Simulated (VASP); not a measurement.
# Settings for CuPd: energy along a vibration (SMASS = -2)

CuPd, atoms displaced along the mode, 2 atoms in the cell. PBEsol, energy along a line of displacements; PAW potentials Pd, Cu (PBE set). VASP 6.6.1.

Wanted: harmonic frequency within 1 %.

Mode: optical mode at Gamma along [111].

POSCAR of the starting run:
```
CuPd
1.0
    2.9880000000      0.0000000000      0.0000000000
    0.0000000000      2.9880000000      0.0000000000
    0.0000000000      0.0000000000      2.9880000000
Pd Cu
1 1
Direct
    0.4942207041      0.4942207041      0.4942207041
    0.0096785426      0.0096785426      0.0096785426

    0.0043171340   0.0043171340   0.0043171340
   -0.0072298713  -0.0072298713  -0.0072298713
```

The series start from k mesh: 7 × 7 × 7; Cutoff (eV): 390; Step along the mode (Å): 0.02; Electronic threshold (eV): 1e-7; Smearing width (eV): 0.15; Precision and projection: Accurate, reciprocal space. Each series keeps the choices made before it, and each single choice may use up half of a tolerance.

## k mesh

| k mesh | Harmonic frequency (THz) | Time (s) |
|---|---|---|
| 3 × 3 × 3 | 6.741 | 23 |
| 4 × 4 × 4 | 6.405 | 41 |
| 5 × 5 × 5 | 6.182 | 49 |
| 7 × 7 × 7 | 6.343 | 112 |
| 8 × 8 × 8 | 6.387 | 204 |
| 10 × 10 × 10 | 6.207 | 356 |
| 13 × 13 × 13 (reference) | 6.26 | 643 |

Chosen: 13 × 13 × 13; the next looser run is off by more than half of the tolerance, so convergence isn't shown beyond this value.

## Cutoff (eV)

| Cutoff (eV) | Harmonic frequency (THz) | Time (s) |
|---|---|---|
| 210 | 5.42 | 270 |
| 260 | 6.221 | 368 |
| 300 | 6.291 | 433 |
| 340 | 6.3 | 413 |
| 390 | 6.26 | 643 |
| 450 (reference) | 6.287 | 911 |

Chosen: 300, the loosest value from which every tighter one stays within half of the tolerance.

Also changed on the way: Step along the mode (Å): 0.04.

## All choices together

| Input | Harmonic frequency (THz) | Time (s) |
|---|---|---|
| defaults on a coarse mesh (naive) | 6.367 | 9.2 |
| chosen settings | 6.281 | 576 |
| reference settings throughout | 6.292 | 796 |

The chosen settings stay within the tolerance of the reference run, but the reference itself isn't shown to be converged in: k mesh, Electronic threshold (eV), Smearing width (eV).

## The input

INCAR:
```
GGA = PS ; PREC = Accurate
ENCUT = 300 ; EDIFF = 1E-7
ALGO = Normal ; LREAL = F
LASPH = T ; ISMEAR = 1
SIGMA = 0.15 ; ISYM = 0
LWAVE = F ; LCHARG = F
IBRION = 0 ; SMASS = -2
POTIM = 1 ; NSW = 9
NELMIN = 4 ; KPAR = 2
```

KPOINTS:
```
Automatic mesh
0
Gamma
  13 13 13
  0 0 0
```

POSCAR:
```
CuPd
1.0
    2.9880000000      0.0000000000      0.0000000000
    0.0000000000      2.9880000000      0.0000000000
    0.0000000000      0.0000000000      2.9880000000
Pd Cu
1 1
Direct
    0.4884414082      0.4884414082      0.4884414082
    0.0193570853      0.0193570853      0.0193570853

    0.0086342681   0.0086342681   0.0086342681
   -0.0144597427  -0.0144597427  -0.0144597427
```

Commands:
```
cat potpaw_PBE.64/Pd/POTCAR potpaw_PBE.64/Cu/POTCAR > POTCAR
mpirun -np 2 vasp_std > vasp.out
```

Limits: NELMIN = 4 forces that many electronic steps, so a loose EDIFF looks better here than it is.

The chosen input took VASP 6.6.1 576 s on 2 cores (AMD EPYC 7R43 (Zen 3)), a shared host.

## An input that fails: electronic threshold far too loose

It runs to its end, but against the unchanged starting input it is off by 10 % in the harmonic frequency.

Changes against the starting input:
```
- EDIFF = 1e-07
- NELMIN = 4
+ EDIFF = 0.1
```
